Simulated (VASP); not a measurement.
# ScGa3: cell size against the level of theory, part 2 of 3

Which functional gives the lattice of ScGa3 as experiment finds it, and is a dearer one worth its cost? The start is a cell from a database of measured crystal structures.

VASP 6.6.1, plane waves and PAW; the level of theory is named at each step.

Still holding for the runs below: The k-mesh is coarse for a metal.

So far. Step 2 (Relaxation with PBEsol): It ends with forces that vanish by symmetry and a pressure of -0.02 GPa. The volume lies -2.9 % from that of the database's start, which holds the thermal and zero-point expansion of its experiment. The conventional cell has a = 4.054 Å.

## 3. Relaxation with LDA

This step: LDA; plane waves and PAW (Sc_sv, Ga_d) (VASP 6.6.1).

LDA, the lowest rung, knows the local density alone.

INCAR

```
SYSTEM = ScGa3
PREC = Accurate
ENCUT = 520
EDIFF = 1E-06
NELM = 100
ISMEAR = -1
SIGMA = 0.05
LREAL = .FALSE.
ALGO = Normal
GGA = CA
NBANDS = 31
LASPH = .TRUE.
LORBIT = 11
LWAVE = .FALSE.
LCHARG = .FALSE.
KPAR = 2
IBRION = 2
NSW = 60
ISIF = 3
EDIFFG = -0.01
```

POSCAR

```
ScGa3
1.0
    4.0950000000      0.0000000000      0.0000000000
    0.0000000000      4.0950000000      0.0000000000
    0.0000000000      0.0000000000      4.0950000000
Sc Ga
1 3
Direct
    0.0000000000      0.0000000000      0.0000000000
    0.0000000000      0.5000000000      0.5000000000
    0.5000000000      0.0000000000      0.5000000000
    0.5000000000      0.5000000000      0.0000000000
```

KPOINTS

```
Automatic mesh
0
Gamma
6 6 6
0 0 0
```

The projector-augmented-wave data sets are Sc_sv and Ga_d (PBE family, release 64).

On the command line:

```bash
$ mpirun -np 2 vasp_std
```

What it wrote:

```text
[banner, memory and clock lines left out]
running    2 mpi-ranks, on    1 nodes
 distrk:  each k-point on    1 cores,    2 groups
 distr:  one band on    1 cores,    1 groups

 POSCAR found type information on POSCAR ScGa
 POSCAR found :  2 types and       4 ions
 [... a notice as in an earlier step ...]

 LDA part: xc-table for (Slater(with rela. corr.)+CA(PZ))
 , standard interpolation
 POSCAR, INCAR and KPOINTS ok, starting setup
 FFT: planning ... GRIDC
 FFT: planning ... GRID_SOFT
 FFT: planning ... GRID
 WAVECAR not read
 entering main loop
       N       E                     dE             d eps       ncg     rms          rms(c)
DAV:   1     0.422406901775E+03    0.42241E+03   -0.23475E+04  1240   0.284E+03
DAV:   2     0.270763520485E+02   -0.39533E+03   -0.38725E+03  1240   0.634E+02
DAV:   3    -0.195508764606E+02   -0.46627E+02   -0.45729E+02  1457   0.185E+02
DAV:   4    -0.211876476519E+02   -0.16368E+01   -0.16193E+01  1597   0.359E+01
DAV:   5    -0.212304220040E+02   -0.42774E-01   -0.42753E-01  1553   0.642E+00    0.853E+00
DAV:   6    -0.200415456030E+02    0.11889E+01   -0.42817E+00  1678   0.172E+01    0.261E+00
DAV:   7    -0.199641621563E+02    0.77383E-01   -0.19657E-01  1495   0.428E+00    0.154E+00
DAV:   8    -0.199367487875E+02    0.27413E-01   -0.61302E-02  1660   0.178E+00    0.209E-01
DAV:   9    -0.199359642157E+02    0.78457E-03   -0.83910E-03  1407   0.108E+00    0.666E-02
DAV:  10    -0.199359207926E+02    0.43423E-04   -0.63531E-04  1794   0.266E-01    0.342E-02
DAV:  11    -0.199359027311E+02    0.18061E-04   -0.17515E-04  1650   0.157E-01    0.872E-03
DAV:  12    -0.199359031919E+02   -0.46079E-06   -0.13080E-05  1605   0.354E-02    0.155E-03
DAV:  13    -0.199359032542E+02   -0.62253E-07   -0.14067E-06   983   0.114E-02
   1 F= -.19935903E+02 E0= -.19932907E+02  d E =-.199359E+02
 curvature:   0.00 expect dE= 0.000E+00 dE for cont linesearch  0.000E+00
 trial: gam= 0.00000 g(F)=  0.000E+00 g(S)=  0.191E+00 ort = 0.000E+00 (trialstep = 0.100E+01)
 search vector abs. value=  0.191E+00
 bond charge predicted
       N       E                     dE             d eps       ncg     rms          rms(c)
DAV:   1    -0.238883112980E+02   -0.39524E+01   -0.61426E+01  1240   0.953E+01    0.130E+01
DAV:   2    -0.206987320954E+02    0.31896E+01   -0.86482E+00  1240   0.461E+01    0.484E+00
DAV:   3    -0.201090358342E+02    0.58970E+00   -0.77999E-01  1426   0.997E+00    0.178E+00
DAV:   4    -0.200459457132E+02    0.63090E-01   -0.84338E-02  1521   0.282E+00    0.105E+00
DAV:   5    -0.200110915734E+02    0.34854E-01   -0.16443E-02  1548   0.106E+00    0.211E-01
DAV:   6    -0.200110086410E+02    0.82932E-04   -0.65809E-03  1311   0.110E+00    0.437E-02
DAV:   7    -0.200108330668E+02    0.17557E-03   -0.11658E-03  1401   0.452E-01    0.136E-02
DAV:   8    -0.200108368550E+02   -0.37882E-05   -0.93633E-05  1789   0.778E-02    0.100E-02
DAV:   9    -0.200108357790E+02    0.10759E-05   -0.45798E-06  1221   0.199E-02    0.602E-03
DAV:  10    -0.200108337414E+02    0.20376E-05   -0.70875E-06  1634   0.327E-02    0.941E-04
DAV:  11    -0.200108337397E+02    0.16762E-08   -0.56211E-07   716   0.690E-03
   2 F= -.20010834E+02 E0= -.20006910E+02  d E =-.749305E-01
 trial-energy change:   -0.074930  1 .order   -0.069480   -0.190938    0.051978
 step:   0.8070(harm=  0.7860)  dis= 0.00000  next Energy=   -20.015811 (dE=-0.799E-01)
 bond charge predicted
       N       E                     dE             d eps       ncg     rms          rms(c)
DAV:   1    -0.201577204184E+02   -0.14689E+00   -0.24556E+00  1240   0.209E+01    0.243E+00
DAV:   2    -0.200440161126E+02    0.11370E+00   -0.25906E-01  1240   0.692E+00    0.961E-01
DAV:   3    -0.200195759344E+02    0.24440E-01   -0.36849E-02  1490   0.245E+00    0.281E-01
DAV:   4    -0.200161338715E+02    0.34421E-02   -0.54948E-03  1509   0.777E-01    0.395E-02
DAV:   5    -0.200161283596E+02    0.55119E-05   -0.77742E-04  1677   0.277E-01    0.577E-02
DAV:   6    -0.200160783338E+02    0.50026E-04   -0.10987E-04  1659   0.123E-01    0.128E-02
DAV:   7    -0.200160759578E+02    0.23760E-05   -0.15779E-05  1538   0.300E-02    0.250E-03
DAV:   8    -0.200160760047E+02   -0.46816E-07   -0.14638E-06  1050   0.137E-02
   3 F= -.20016076E+02 E0= -.20012513E+02  d E =-.801728E-01
 curvature:  -0.39 expect dE=-0.221E-04 dE for cont linesearch -0.221E-04
 trial: gam= 0.00000 g(F)=  0.847E-65 g(S)=  0.568E-04 ort =-0.329E-02 (trialstep = 0.961E+00)
 search vector abs. value=  0.568E-04
 reached required accuracy - stopping structural energy minimisation
```

Run time: 20 s. Hardware: 2 MPI ranks of Intel Xeon 6975P-C (Granite Rapids), shared host; peak memory 0.33 GiB; 37 s of CPU time.

Parts of OUTCAR (step 3):

```text
The static configuration has the point symmetry O_h .

 Found     20 irreducible k-points:

   NELECT =      50.0000    total number of electrons

 E-fermi :   6.7544

 k-point     1 :       0.0000    0.0000    0.0000
  band No.  band energies     occupation
    ...
     21       3.5259      2.00000
     22       3.5259      2.00000
     23       4.6762      2.00000
     24       4.6762      2.00000
     25       4.6762      2.00000
     26       8.5572      0.00000
     27       8.5572      0.00000
     28       8.5572      0.00000
     29      10.0125      0.00000
     30      10.5796      0.00000
    ...

 k-point     2 :       0.1667    0.0000    0.0000
  band No.  band energies     occupation
    ...
     21       1.8123      2.00000
     22       3.7464      2.00000
     23       4.7517      2.00000
     24       4.7517      2.00000
     25       5.9743      2.00000
     26       8.3624      0.00000
     27       8.3624      0.00000
     28       8.5831      0.00000
     29       9.0470      0.00000
     30      10.3990      0.00000
    ...

  Total        0.0396286      0.0396286      0.0396286      0.0000000     -0.0000000      0.0000000
  in kB        0.9895056      0.9895056      0.9895056      0.0000000     -0.0000000      0.0000000
  external PRESSURE =       0.9895056 kB  Pullay stress =       0.0000000 kB

  energy-cutoff  :      520.00
  volume of cell :       64.17
      direct lattice vectors                 reciprocal lattice vectors
     4.003442190  0.000000000  0.000000000     0.249785048 -0.000000000  0.000000000
     0.000000000  4.003442190  0.000000000    -0.000000000  0.249785048  0.000000000
    -0.000000000 -0.000000000  4.003442190    -0.000000000 -0.000000000  0.249785048

 POSITION                                       TOTAL-FORCE (eV/Angst)
 -----------------------------------------------------------------------------------
      0.00000      0.00000      0.00000        -0.000000      0.000000      0.000000
      0.00000      2.00172      2.00172         0.000000     -0.000000      0.000000
      2.00172      0.00000      2.00172        -0.000000     -0.000000      0.000000
      2.00172      2.00172      0.00000        -0.000000      0.000000      0.000000
 -----------------------------------------------------------------------------------
    total drift:                                0.000000      0.000000     -0.000000

  FREE ENERGIE OF THE ION-ELECTRON SYSTEM (eV)
  ---------------------------------------------------
  free  energy   TOTEN  =       -20.0160760047 eV

  energy  without entropy=      -20.0089503514  energy(sigma->0) =      -20.01251318

 total charge
# of ion       s       p       d       tot
------------------------------------------
    1        2.185   6.146   1.317   9.648
    2        0.952   0.781   9.973  11.705
    3        0.952   0.781   9.973  11.705
    4        0.952   0.781   9.973  11.705
--------------------------------------------------
tot          5.042   8.488  31.235  44.765

[... 8 parts as in an earlier step ...]

[... 5 further parts left out ...]
```

CONTCAR:

```
ScGa3
   1.00000000000000
     4.0034421895217074    0.0000000000000000    0.0000000000000000
     0.0000000000000000    4.0034421895217074    0.0000000000000000
    -0.0000000000000000   -0.0000000000000000    4.0034421895217074
  Sc              Ga
     1     3
Direct
     0.0000000000000000    0.0000000000000000    0.0000000000000000
     0.0000000000000000    0.5000000000000000    0.5000000000000000
     0.5000000000000000    0.0000000000000000    0.5000000000000000
     0.5000000000000000    0.5000000000000000    0.0000000000000000
```

The PAW data sets were made with PBE, though LDA sets exist; this is a small mismatch.

Step by step:

```
step  energy less that of the first step (eV)  largest force (eV/Å)  pressure (GPa)  volume (Å³)
   1                                   0.0000                0.0000           -5.36        68.67
   2                                  -0.0749                0.0000            1.59        63.12
   3                                  -0.0802                0.0000            0.10        64.17
```

```
conventional cell, symmetrised  before  after  change
                         a (Å)   4.095  4.003  -2.2 %
                         b (Å)   4.095  4.003  -2.2 %
                         c (Å)   4.095  4.003  -2.2 %
              volume (Å³/atom)   17.17  16.04  -6.6 %
```

The relaxed structure:

```cif
data_structure
_symmetry_space_group_name_H-M 'P 1'
_symmetry_Int_Tables_number 1
_cell_length_a 4.0034
_cell_length_b 4.0034
_cell_length_c 4.0034
_cell_angle_alpha 90.000
_cell_angle_beta 90.000
_cell_angle_gamma 90.000
_cell_volume 64.17
loop_
_atom_site_label
_atom_site_type_symbol
_atom_site_fract_x
_atom_site_fract_y
_atom_site_fract_z
_atom_site_occupancy
Sc1 Sc 0.00000 0.00000 0.00000 1
Ga2 Ga 0.00000 0.50000 0.50000 1
Ga3 Ga 0.50000 0.00000 0.50000 1
Ga4 Ga 0.50000 0.50000 0.00000 1
```

This step gave:

```
free energy (TOTEN)             : -20.02 eV
energy at zero smearing         : -20.01 eV
Fermi energy                    : 6.754 eV
pressure                        : 0.09895 GPa
SCF cycles over all ionic steps : 32
```

It ends at 16.04 Å³/atom, -6.6 % from the start, with 0.10 GPa left. The conventional cell has a = 4.003 Å.

## 4. Relaxation with PBE

This step: PBE; plane waves and PAW (Sc_sv, Ga_d) (VASP 6.6.1).

PBE, the usual starting point, adds the gradient of the density.

INCAR: that of step 3 with these lines changed.

```diff
@@ -9,3 +9,3 @@
 ALGO = Normal
-GGA = CA
+GGA = PE
 NBANDS = 31
```

POSCAR is that of step 3.

KPOINTS is that of step 3.

On the command line:

```bash
$ mpirun -np 2 vasp_std
```

What it wrote:

```text
[banner, memory and clock lines left out]
running    2 mpi-ranks, on    1 nodes
[...]
LDA part: xc-table for (Slater+PW92), standard interpolation
 POSCAR, INCAR and KPOINTS ok, starting setup
[...]
entering main loop
       N       E                     dE             d eps       ncg     rms          rms(c)
DAV:   1     0.424712040704E+03    0.42471E+03   -0.23544E+04  1240   0.285E+03
DAV:   2     0.297030904502E+02   -0.39501E+03   -0.38686E+03  1240   0.636E+02
DAV:   3    -0.164572821403E+02   -0.46160E+02   -0.45264E+02  1473   0.184E+02
DAV:   4    -0.179795887571E+02   -0.15223E+01   -0.14972E+01  1558   0.347E+01
[...]
DAV:  11    -0.169747945890E+02    0.13816E-04   -0.18819E-04  1662   0.158E-01    0.701E-03
DAV:  12    -0.169747951887E+02   -0.59973E-06   -0.14898E-05  1710   0.401E-02    0.292E-03
DAV:  13    -0.169747949894E+02    0.19927E-06   -0.63984E-07   821   0.707E-03
   1 F= -.16974795E+02 E0= -.16971821E+02  d E =-.169748E+02
[...]
DAV:   8    -0.169821314891E+02   -0.38587E-06   -0.66540E-06  1326   0.190E-02
   2 F= -.16982131E+02 E0= -.16978853E+02  d E =-.733650E-02
 trial-energy change:   -0.007336  1 .order   -0.007585   -0.020807    0.005636
 step:   0.7771(harm=  0.7869)  dis= 0.00000  next Energy=   -16.982762 (dE=-0.797E-02)
[...]
N       E                     dE             d eps       ncg     rms          rms(c)
DAV:   1    -0.170017068908E+02   -0.19576E-01   -0.32747E-01  1240   0.725E+00    0.877E-01
DAV:   2    -0.169863316542E+02    0.15375E-01   -0.36516E-02  1254   0.252E+00    0.353E-01
DAV:   3    -0.169831327775E+02    0.31989E-02   -0.51010E-03  1537   0.854E-01    0.105E-01
DAV:   4    -0.169827077469E+02    0.42503E-03   -0.10209E-03  1651   0.318E-01    0.279E-02
DAV:   5    -0.169826721004E+02    0.35647E-04   -0.10861E-04  1694   0.928E-02    0.105E-02
DAV:   6    -0.169826720630E+02    0.37437E-07   -0.41911E-05  1618   0.404E-02    0.727E-03
DAV:   7    -0.169826699587E+02    0.21043E-05   -0.93292E-06  1595   0.266E-02    0.107E-03
DAV:   8    -0.169826699797E+02   -0.21030E-07   -0.22775E-07   697   0.557E-03
   3 F= -.16982670E+02 E0= -.16979502E+02  d E =-.787499E-02
[...]
reached required accuracy - stopping structural energy minimisation
```

Wall time 23 s (2 MPI ranks); peak memory 0.36 GiB.

Parts of OUTCAR (step 4):

```text
  Total        0.0217287      0.0217287      0.0217287     -0.0000000      0.0000000      0.0000000
  in kB        0.4963141      0.4963141      0.4963141     -0.0000000      0.0000000      0.0000000
  external PRESSURE =       0.4963141 kB  Pullay stress =       0.0000000 kB

 POSITION                                       TOTAL-FORCE (eV/Angst)
 -----------------------------------------------------------------------------------
      0.00000      0.00000      0.00000         0.000000     -0.000000      0.000000
      0.00000      2.06205      2.06205        -0.000000      0.000000      0.000000
      2.06205      0.00000      2.06205         0.000000      0.000000      0.000000
      2.06205      2.06205     -0.00000         0.000000     -0.000000      0.000000
 -----------------------------------------------------------------------------------
    total drift:                                0.000000      0.000000     -0.000000

  FREE ENERGIE OF THE ION-ELECTRON SYSTEM (eV)
  ---------------------------------------------------
  free  energy   TOTEN  =       -16.9826699797 eV

  energy  without entropy=      -16.9763349027  energy(sigma->0) =      -16.97950244

[... 2 parts as in an earlier step ...]

[... 2 further parts left out ...]
[key lines of the parts left out:]
E-fermi :   6.2766
```

The steps of the relaxation:

```
step  energy less that of the first step (eV)  largest force (eV/Å)  pressure (GPa)  volume (Å³)
   1                                   0.0000                0.0000            1.77        68.67
   2                                  -0.0073                0.0000           -0.47        70.57
   3                                  -0.0079                0.0000            0.05        70.14
```

```
conventional cell, symmetrised  before  after  change
                         a (Å)   4.095  4.124  +0.7 %
                         b (Å)   4.095  4.124  +0.7 %
                         c (Å)   4.095  4.124  +0.7 %
              volume (Å³/atom)   17.17  17.54  +2.1 %
```

Final coordinates:

```cif
data_structure
_symmetry_space_group_name_H-M 'P 1'
_symmetry_Int_Tables_number 1
_cell_length_a 4.1241
_cell_length_b 4.1241
_cell_length_c 4.1241
_cell_angle_alpha 90.000
_cell_angle_beta 90.000
_cell_angle_gamma 90.000
_cell_volume 70.14
loop_
_atom_site_label
_atom_site_type_symbol
_atom_site_fract_x
_atom_site_fract_y
_atom_site_fract_z
_atom_site_occupancy
Sc1 Sc 0.00000 0.00000 0.00000 1
Ga2 Ga 0.00000 0.50000 0.50000 1
Ga3 Ga 0.50000 0.00000 0.50000 1
Ga4 Ga 0.50000 0.50000 0.00000 1
```

It ends at 17.54 Å³/atom, +2.1 % from the start, with 0.05 GPa left. The conventional cell has a = 4.124 Å.

## 5. Relaxation with r2SCAN

This step: r2SCAN; plane waves and PAW (Sc_sv, Ga_d) (VASP 6.6.1).

r2SCAN adds the kinetic-energy density, costs more than a GGA and is run with LASPH.

INCAR: that of step 4 with these lines changed.

```diff
@@ -9,5 +9,5 @@
 ALGO = Normal
-GGA = PE
+METAGGA = R2SCAN
+LASPH = .TRUE.
 NBANDS = 31
-LASPH = .TRUE.
 LORBIT = 11
```

POSCAR is that of step 4.

KPOINTS is that of step 4.

On the command line:

```bash
$ mpirun -np 2 vasp_std
```

What it wrote:

```text
[banner, memory and clock lines left out]
running    2 mpi-ranks, on    1 nodes
[...]
[... a notice as in an earlier step ...]

 LDA part: xc-table for (None), standard interpolation
 POSCAR, INCAR and KPOINTS ok, starting setup
[...]
entering main loop
       N       E                     dE             d eps       ncg     rms          rms(c)
DAV:   1     0.401817566772E+03    0.40182E+03   -0.24194E+04  1240   0.294E+03
DAV:   2    -0.508391719212E+01   -0.40690E+03   -0.39845E+03  1248   0.659E+02
DAV:   3    -0.530393807286E+02   -0.47955E+02   -0.46993E+02  1494   0.190E+02
DAV:   4    -0.546837647043E+02   -0.16444E+01   -0.16289E+01  1589   0.365E+01
[...]
DAV:  12    -0.478021112781E+02   -0.18039E-05   -0.40169E-06  1241   0.180E-02    0.193E-03
DAV:  13    -0.478021081095E+02    0.31686E-05   -0.67577E-07   923   0.792E-03    0.359E-04
DAV:  14    -0.478021082305E+02   -0.12108E-06   -0.13298E-07   788   0.537E-03
   1 F= -.47802108E+02 E0= -.47799480E+02  d E =-.478021E+02
[...]
DAV:  10    -0.478034031020E+02    0.55687E-07   -0.27290E-08   676   0.229E-03
   2 F= -.47803403E+02 E0= -.47800653E+02  d E =-.129487E-02
 trial-energy change:   -0.001295  1 .order   -0.001108   -0.002981    0.000765
 step:   0.8366(harm=  0.7957)  dis= 0.00000  next Energy=   -47.803465 (dE=-0.136E-02)
[...]
N       E                     dE             d eps       ncg     rms          rms(c)
DAV:   1    -0.478049461505E+02   -0.15430E-02   -0.25292E-02  1247   0.208E+00    0.245E-01
DAV:   2    -0.478037446138E+02    0.12015E-02   -0.24749E-03  1262   0.663E-01    0.102E-01
DAV:   3    -0.478034645967E+02    0.28002E-03   -0.44550E-04  1477   0.266E-01    0.286E-02
DAV:   4    -0.478034457443E+02    0.18852E-04   -0.66065E-05  1612   0.872E-02    0.533E-03
DAV:   5    -0.478034435114E+02    0.22329E-05   -0.46203E-06  1311   0.217E-02    0.197E-03
DAV:   6    -0.478034470312E+02   -0.35198E-05   -0.76402E-07   967   0.908E-03    0.172E-03
DAV:   7    -0.478034487918E+02   -0.17606E-05   -0.24746E-07   641   0.668E-03    0.125E-03
DAV:   8    -0.478034482282E+02    0.56356E-06   -0.72447E-08   627   0.322E-03
   3 F= -.47803448E+02 E0= -.47800720E+02  d E =-.134000E-02
[...]
reached required accuracy - stopping structural energy minimisation
```

Run time: 85 s. Hardware: 2 MPI ranks; peak memory 0.37 GiB.

OUTCAR, selected parts (step 5):

```text
  Total        0.0149971      0.0149971      0.0149971      0.0000000      0.0000000     -0.0000000
  in kB        0.3529683      0.3529683      0.3529683      0.0000000      0.0000000     -0.0000000
  external PRESSURE =       0.3529683 kB  Pullay stress =       0.0000000 kB

 POSITION                                       TOTAL-FORCE (eV/Angst)
 -----------------------------------------------------------------------------------
      0.00000      0.00000      0.00000         0.000000      0.000000      0.000000
     -0.00000      2.04157      2.04157        -0.000000     -0.000000      0.000000
      2.04157      0.00000      2.04157         0.000000     -0.000000      0.000000
      2.04157      2.04157      0.00000         0.000000      0.000000      0.000000
 -----------------------------------------------------------------------------------
    total drift:                                0.000000      0.000000     -0.000000

  FREE ENERGIE OF THE ION-ELECTRON SYSTEM (eV)
  ---------------------------------------------------
  free  energy   TOTEN  =       -47.8034482282 eV

  energy  without entropy=      -47.7979920590  energy(sigma->0) =      -47.80072014

[... 2 parts as in an earlier step ...]

[... 2 further parts left out ...]
[key lines of the parts left out:]
E-fermi :   6.5147
```

(Continued in part 3 of 3.)

[Lines on the potential files, build, host, timing and source positions are cut from VASP's logs without a mark.]

[Logs are printed without paths, hosts, clocks, repeated set-up lines and the standing remarks that a program may print on its own settings, such as how far it seeks lower states.]

[Hosts, paths, dates, database ids (printed as entryN), source tags and the programs' standing remarks are cut or masked in the printed files.]

[A measured line is paired with the nearest computed mode of its activity, which favours agreement.]

[In band tables of VASP the shares of atoms and orbitals are scaled to a sum of 1 inside the atoms' spheres.]
